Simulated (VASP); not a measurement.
# LaYMg4 in VASP: further runs

Runs on LaYMg4. Level: PBEsol. Tasks: single point.

Everything below comes from runs of VASP 6.6.1. Logs are shortened: lines on timing, memory, paths and dates and some standing lists are left out, and cuts for length are marked.

## 1. The cell of the first run

The structure is cubic, space group F-43m (No. 216). The conventional cell has a = 8.666 Å, b = 8.666 Å, c = 8.666 Å, α = 90.00°, β = 90.00°, γ = 90.00°. La (site symmetry -43m) has 12 Mg at 3.59 Å and 4 Y at 3.75 Å within 4.7 Å. Within 4.7 Å of Y (site symmetry -43m) lie 12 Mg at 3.59 Å and 4 La at 3.75 Å. Mg (site symmetry 3m) has 6 Mg at 3.06 to 3.07 Å and 3 Y at 3.59 Å and 3 La at 3.59 Å within 4.0 Å.

## 2. Single point, PBEsol

Input file INCAR:

```
PREC = Accurate
ENCUT = 520
EDIFF = 1E-6
ISMEAR = 1
SIGMA = 0.1
LREAL = False
LASPH = True
NELM = 80
ALGO = Normal
ISIF = 2
LWAVE = False
LCHARG = False
GGA = PS
NBANDS = 24
```

Input file KPOINTS:

```
regular mesh
0
Gamma
  5 5 5
```

Input file POSCAR:

```
LaYMg4
1.0
    0.0000000000      4.3329220000      4.3329220000
    4.3329220000      0.0000000000      4.3329220000
    4.3329220000      4.3329220000      0.0000000000
La Y Mg
1 1 4
Direct
    0.7500000000      0.7500000000      0.7500000000
    0.0000000000      0.0000000000      0.0000000000
    0.3748820000      0.3748820000      0.3748820000
    0.8753530000      0.3748820000      0.3748820000
    0.3748820000      0.3748820000      0.8753530000
    0.3748820000      0.8753530000      0.3748820000
```

Potentials or basis: VASP PAW PBE potentials, release 64 (La, Y_sv, Mg).

Command:

```bash
cat potpaw_PBE.64/La/POTCAR potpaw_PBE.64/Y_sv/POTCAR potpaw_PBE.64/Mg/POTCAR > POTCAR
mpirun -np 1 vasp_std > vasp.out
```

OUTCAR:

```text
PREC = Accurate
   ENCUT = 520
   EDIFF = 1E-6
   ISMEAR = 1
   LREAL = False
   LASPH = True
   NELM = 80
   ISIF = 2
   GGA = PS

 ion  position               nearest neighbor table
   1  0.750  0.750  0.750-   5 3.59   6 3.59   4 3.59   5 3.59   4 3.59   6 3.59   3 3.59   3 3.59
                             3 3.59   4 3.59   5 3.59   6 3.59   2 3.75   2 3.75   2 3.75   2 3.75
   2  0.000  0.000  0.000-   4 3.59   5 3.59   6 3.59   3 3.59   3 3.59   3 3.59   4 3.59   4 3.59
                             5 3.59   6 3.59   5 3.59   6 3.59   1 3.75   1 3.75   1 3.75   1 3.75
   3  0.375  0.375  0.375-   4 3.06   5 3.06   6 3.06   4 3.07   6 3.07   5 3.07   2 3.59   2 3.59
                             2 3.59   1 3.59   1 3.59   1 3.59
   4  0.875  0.375  0.375-   3 3.06   5 3.06   6 3.06   6 3.07   5 3.07   3 3.07   2 3.59   2 3.59
                             2 3.59   1 3.59   1 3.59   1 3.59
   5  0.375  0.375  0.875-   3 3.06   4 3.06   6 3.06   6 3.07   4 3.07   3 3.07   2 3.59   2 3.59
                             2 3.59   1 3.59   1 3.59   1 3.59
   6  0.375  0.875  0.375-   3 3.06   4 3.06   5 3.06   4 3.07   5 3.07   3 3.07   2 3.59   2 3.59
                             2 3.59   1 3.59   1 3.59   1 3.59

  LATTYP: Found a face centered cubic cell.
 ALAT       =     8.6658440000

  Lattice vectors:

 A1 = (   0.0000000000,   4.3329220000,   4.3329220000)
 A2 = (   4.3329220000,   0.0000000000,   4.3329220000)
 A3 = (   4.3329220000,   4.3329220000,   0.0000000000)

Analysis of symmetry for initial positions (statically):
=====================================================================
 Subroutine PRICEL returns:
 Original cell was already a primitive cell.

 Routine SETGRP: Setting up the symmetry group for a
 face centered cubic supercell.

 Subroutine GETGRP returns: Found 24 space group operations
 (whereof 24 operations were pure point group operations)
 out of a pool of 48 trial point group operations.

The static configuration has the point symmetry T_d .

Analysis of symmetry for dynamics (positions and initial velocities):
=====================================================================
 Subroutine PRICEL returns:
 Original cell was already a primitive cell.

 Routine SETGRP: Setting up the symmetry group for a
 face centered cubic supercell.

 Subroutine GETGRP returns: Found 24 space group operations
 (whereof 24 operations were pure point group operations)
 out of a pool of 48 trial point group operations.

The dynamic configuration has the point symmetry T_d .

 Subroutine INISYM returns: Found 24 space group operations
 (whereof 24 operations are pure point group operations),
 and found     1 'primitive' translations

----------------------------------------------------------------------------------------

                                     Primitive cell

  volume of cell :     162.6944

  direct lattice vectors                    reciprocal lattice vectors
     0.000000000  4.332922000  4.332922000    -0.115395569  0.115395569  0.115395569
     4.332922000  0.000000000  4.332922000     0.115395569 -0.115395569  0.115395569
     4.332922000  4.332922000  0.000000000     0.115395569  0.115395569 -0.115395569

  length of vectors
     6.127677057  6.127677057  6.127677057     0.199870989  0.199870989  0.199870989

  position of ions in fractional coordinates (direct lattice)
     0.750000000  0.750000000  0.750000000
     0.000000000  0.000000000  0.000000000
     0.374882000  0.374882000  0.374882000
     0.875353000  0.374882000  0.374882000
     0.374882000  0.374882000  0.875353000
     0.374882000  0.875353000  0.374882000

  ion indices of the primitive-cell ions
   primitive index   ion index
                 1           1
                 2           2
                 3           3
                 4           4
                 5           5
                 6           6

----------------------------------------------------------------------------------------

 KPOINTS: regular mesh

Automatic generation of k-mesh.
 Grid dimensions read from file:
 generate k-points for:    5    5    5

 Generating k-lattice:

  Cartesian coordinates                     Fractional coordinates (reciprocal lattice)
    -0.023079114  0.023079114  0.023079114     0.200000000  0.000000000  0.000000000
     0.023079114 -0.023079114  0.023079114     0.000000000  0.200000000  0.000000000
     0.023079114  0.023079114 -0.023079114     0.000000000  0.000000000  0.200000000

  Length of vectors
     0.039974198  0.039974198  0.039974198

  Shift w.r.t. Gamma in fractional coordinates (k-lattice)
     0.000000000  0.000000000  0.000000000

 Subroutine IBZKPT returns following result:
 ===========================================

 Found     10 irreducible k-points:

 Following reciprocal coordinates:
            Coordinates               Weight
  0.000000  0.000000  0.000000      1.000000
  0.200000  0.000000  0.000000      8.000000
  0.400000  0.000000  0.000000      8.000000
  0.200000  0.200000  0.000000      6.000000
  0.400000  0.200000  0.000000     24.000000
 -0.400000  0.200000  0.000000     24.000000
 -0.200000  0.200000  0.000000     12.000000
  0.400000  0.400000  0.000000      6.000000
 -0.400000  0.400000  0.000000     12.000000
 -0.400000  0.400000  0.200000     24.000000
   k-points           NKPTS =     10   k-points in BZ     NKDIM =     10   number of bands    NBANDS=     24
   number of dos      NEDOS =    301   number of ions     NIONS =      6
   total plane-waves  NPLWV = 110592
   dimension x,y,z NGX =    48 NGY =   48 NGZ =   48
   dimension x,y,z NGXF=    96 NGYF=   96 NGZF=   96
   ions per type =               1   1   4
   NGX,Y,Z   is equivalent  to a cutoff of  13.02, 13.02, 13.02 a.u.
   NGXF,Y,Z  is equivalent  to a cutoff of  26.05, 26.05, 26.05 a.u.
 SYSTEM =  unknown system
   PREC   = accura    normal or accurate (medium, high low for compatibility)
   ISTART =      0    job   : 0-new  1-cont  2-samecut
   ICHARG =      2    charge: 1-file 2-atom 10-const
   ISPIN  =      1    spin polarized calculation?
   LNONCOLLINEAR =      F non collinear calculations
   LSORBIT =      F    spin-orbit coupling
   LASPH  =      T    aspherical Exc in radial PAW
   ENCUT  =  520.0 eV  38.22 Ry    6.18 a.u.  11.39 11.39 11.39*2*pi/ulx,y,z
   NELM   =     80;   NELMIN=  2; NELMDL= -5     # of ELM steps
   EDIFF  = 0.1E-05   stopping-criterion for ELM
   LREAL  =      F    real-space projection
   EDIFFG = 0.1E-04   stopping-criterion for IOM
   NSW    =      0    number of steps for IOM
   IBRION =     -1    ionic relax: 0-MD 1-quasi-New 2-CG
   NFREE  =      0    steps in history (QN), initial steepest desc. (CG)
   ISIF   =      2    stress and relaxation
   ISYM   =      2    0-nonsym 1-usesym 2-fastsym
   POTIM  = 0.5000    time-step for ionic-motion
   TEBEG  =    0.0;   TEEND  =   0.0 temperature during run
   PSTRESS=    0.0 pullay stress
   NELECT =      30.0000    total number of electrons
   NUPDOWN=      -1.0000    fix difference up-down
   EMIN   =  10.00;   EMAX   =-10.00  energy-range for DOS
   EFERMI =   0.00;   METHOD = LEGACY
   ISMEAR =     1;   SIGMA  =   0.10  broadening in eV -4-tet -1-fermi 0-gaus
   EFERMI_NEDOS =   21; number of points for ismear=-14 and -15
   IALGO  =     38    algorithm
   IMIX   =      4    mixing-type and parameters
     AMIX     =   0.40;   BMIX     =  1.00
     AMIX_MAG =   1.60;   BMIX_MAG =  1.00
  volume/ion in A,a.u.               =      27.12       182.99
  Fermi-wavevector in a.u.,A,eV,Ry     =   0.931804  1.760853 11.813366  0.868258
  Thomas-Fermi vector in A             =   2.058335
   LORBIT       =      0    0 simple, 1 ext, 2 COOP (PROOUT), +10 PAW based schemes
   GGA     = PS    functional components
   LHFCALC =     F    Hartree Fock is set to
   AEXX    =    0.0000 exact exchange contribution
   IVDW    =     0    specifies the selected vdW correction
   LEPSILON=     F    determine dielectric tensor
   LRPA    =     F    only Hartree local field effects (RPA)
 non-spin polarized calculation
 Methfessel and Paxton  Order N= 1 SIGMA  =   0.10
  energy-cutoff  :      520.00
  volume of cell :      162.69
 maximum number of plane-waves:      4408
 NGX is ok and might be reduce to    48
   NGX = 23   NGY = 23   NGZ = 23

 number of electron      30.0000000 magnetization

 Free energy of the ion-electron system (eV)
  ---------------------------------------------------
  ext. energy  EPLUGINS =         0.00000000
  ---------------------------------------------------
  free energy    TOTEN  =       -19.59878786 eV

  energy without entropy =      -19.60423082  energy(sigma->0) =      -19.60060218

 E-fermi :   3.7366     XC(G=0):  -8.9862

 val. band max:        3.6967785093   @ k =  -0.2000   0.2000   0.0000
 cond. band min:       3.7771720121   @ k =   0.4000   0.4000   0.0000
 fundamental gap:      0.0803935028
 Fermi energy:         3.7366292135

 k-point     1 :       0.0000    0.0000    0.0000
  band No.  band energies     occupation
      1     -39.3877      2.00000
      2     -29.1842      2.00000
      3     -19.3682      2.00000
      4     -19.3682      2.00000
      5     -19.3682      2.00000
      6     -12.8765      2.00000
[... 16 lines left out ...]
     23       5.5111     -0.00000
     24       5.5111     -0.00000

 k-point     2 :       0.2000    0.0000    0.0000
  band No.  band energies     occupation
      1     -39.3877      2.00000
      2     -29.1842      2.00000
      3     -19.3684      2.00000
      4     -19.3684      2.00000
      5     -19.3683      2.00000
      6     -12.8810      2.00000
[... 16 lines left out ...]
     23       5.4895     -0.00000
     24       5.4898     -0.00000
[... 187 lines left out ...]
     23       5.4256     -0.00000
     24       5.4965     -0.00000

 k-point    10 :      -0.4000    0.4000    0.2000
  band No.  band energies     occupation
      1     -39.3876      2.00000
      2     -29.1843      2.00000
      3     -19.3697      2.00000
      4     -19.3692      2.00000
      5     -19.3673      2.00000
      6     -12.8869      2.00000
[... 16 lines left out ...]
     23       5.4261     -0.00000
     24       5.4721     -0.00000

------------------------ aborting loop because EDIFF is reached ----------------------------------------

  FORCE on cell =-STRESS in cart. coord.  units (eV):
  Direction    XX          YY          ZZ          XY          YZ          ZX
  --------------------------------------------------------------------------------------
  -------------------------------------------------------------------------------------
  Total       -1.3457236     -1.3457236     -1.3457236      0.0000000      0.0000000      0.0000000
  in kB      -13.2523789    -13.2523789    -13.2523789      0.0000000      0.0000000      0.0000000
  external PRESSURE =     -13.2523789 kB  Pullay stress =       0.0000000 kB

 VOLUME and BASIS-vectors are now :
 -----------------------------------------------------------------------------
  energy-cutoff  :      520.00
  volume of cell :      162.69
      direct lattice vectors                 reciprocal lattice vectors
     0.000000000  4.332922000  4.332922000    -0.115395569  0.115395569  0.115395569
     4.332922000  0.000000000  4.332922000     0.115395569 -0.115395569  0.115395569
     4.332922000  4.332922000  0.000000000     0.115395569  0.115395569 -0.115395569

 POSITION                                       TOTAL-FORCE (eV/Angst)
 -----------------------------------------------------------------------------------
      6.49938      6.49938      6.49938         0.000000      0.000000      0.000000
      0.00000      0.00000      0.00000         0.000000      0.000000      0.000000
      3.24867      3.24867      3.24867        -0.024882     -0.024882     -0.024882
      3.24867      5.41717      5.41717        -0.024882      0.024882      0.024882
      5.41717      5.41717      3.24867         0.024882      0.024882     -0.024882
      5.41717      3.24867      5.41717         0.024882     -0.024882      0.024882
 -----------------------------------------------------------------------------------
    total drift:                               -0.000170     -0.000170     -0.000170

  FREE ENERGIE OF THE ION-ELECTRON SYSTEM (eV)
  ---------------------------------------------------
  free  energy   TOTEN  =       -19.5987878593 eV

  energy  without entropy=      -19.6042308206  energy(sigma->0) =      -19.60060218
```

It took 2.9 min on 1 thread of Intel Xeon 8259CL, shared host; peak memory 0.37 GiB.

What came out:

| Property | Result |
| --- | --- |
| Free energy | -19.5988 eV |
| Pressure | -1.3 GPa |
| Largest force | 0.043 eV/Å |
| Band gap on the k mesh | zero (bands 15 and 16 overlap by 0.74 eV) |

Forces on the atoms (eV/Å):
```
La   0.000  0.000  0.000
Y    0.000  0.000  0.000
Mg  -0.025 -0.025 -0.025
Mg  -0.025  0.025  0.025
Mg   0.025  0.025 -0.025
Mg   0.025 -0.025  0.025
```

Caveat: the PAW data sets were made with another functional, which shifts forces and pressure a little; spin-orbit coupling is left out, which moves the levels of the heavy elements.

## 3. Single point, PBEsol

Input file INCAR:

```
SYSTEM = LaYMg4
  ALGO = Normal
  EDIFF = 1E-7
  ENCUT = 520
  GGA = PS
  ISIF = 2
  ISMEAR = 1
  LASPH = .True.
  LCHARG = .False.
  LREAL = .False.
  LWAVE = .False.
  NBANDS = 24
  NELM = 60
  PREC = Accurate
  SIGMA = 0.1
```

Input file KPOINTS:

```
k-points
0
Gamma
  5 5 5
  0 0 0
```

POSCAR, as its differences from that of step 2:

```diff
@@ -10,3 +10,3 @@
     0.0000000000      0.0000000000      0.0000000000
-    0.3748820000      0.3748820000      0.3748820000
+    0.3771899114      0.3725740886      0.3725740886
     0.8753530000      0.3748820000      0.3748820000
```

Potentials or basis: VASP PAW PBE potentials, release 64 (La, Y_sv, Mg).

Command:

```bash
cat potpaw_PBE.64/La/POTCAR potpaw_PBE.64/Y_sv/POTCAR potpaw_PBE.64/Mg/POTCAR > POTCAR
mpirun -np 1 vasp_std > vasp.out
```

Wall time 9.5 min (1 thread of Intel Xeon 8259CL, shared host); peak memory 0.48 GiB.

It converged, with:

```yaml
Free_energy: -19.5986 eV
Pressure: -1.3 GPa
Largest_force: 0.043 eV/Å
Band_gap_on_the_k_mesh: zero (bands 15 and 16 overlap by 0.75 eV)
```

Forces on the atoms (eV/Å):
```
La  -0.013  0.003  0.003
Y   -0.011  0.002  0.002
Mg   0.039 -0.011 -0.011
Mg  -0.026  0.024  0.024
Mg   0.005  0.005 -0.024
Mg   0.005 -0.024  0.005
```

Levels at points of the mesh, in eV from the Fermi level:
```tsv
k point	band 11	band 12	band 13	band 14	band 15	band 16	band 17	band 18	band 19	band 20
(0.00, 0.00, 0.00)	-1.02	-1.02	-0.99	-0.92	-0.92	-0.59	-0.59	-0.58	1.07	1.68
```

Caveat: the PAW data sets were made with another functional, which shifts forces and pressure a little; spin-orbit coupling is left out, which moves the levels of the heavy elements.

The gap in the log of VASP goes by the Fermi energy; the results here count the filled bands.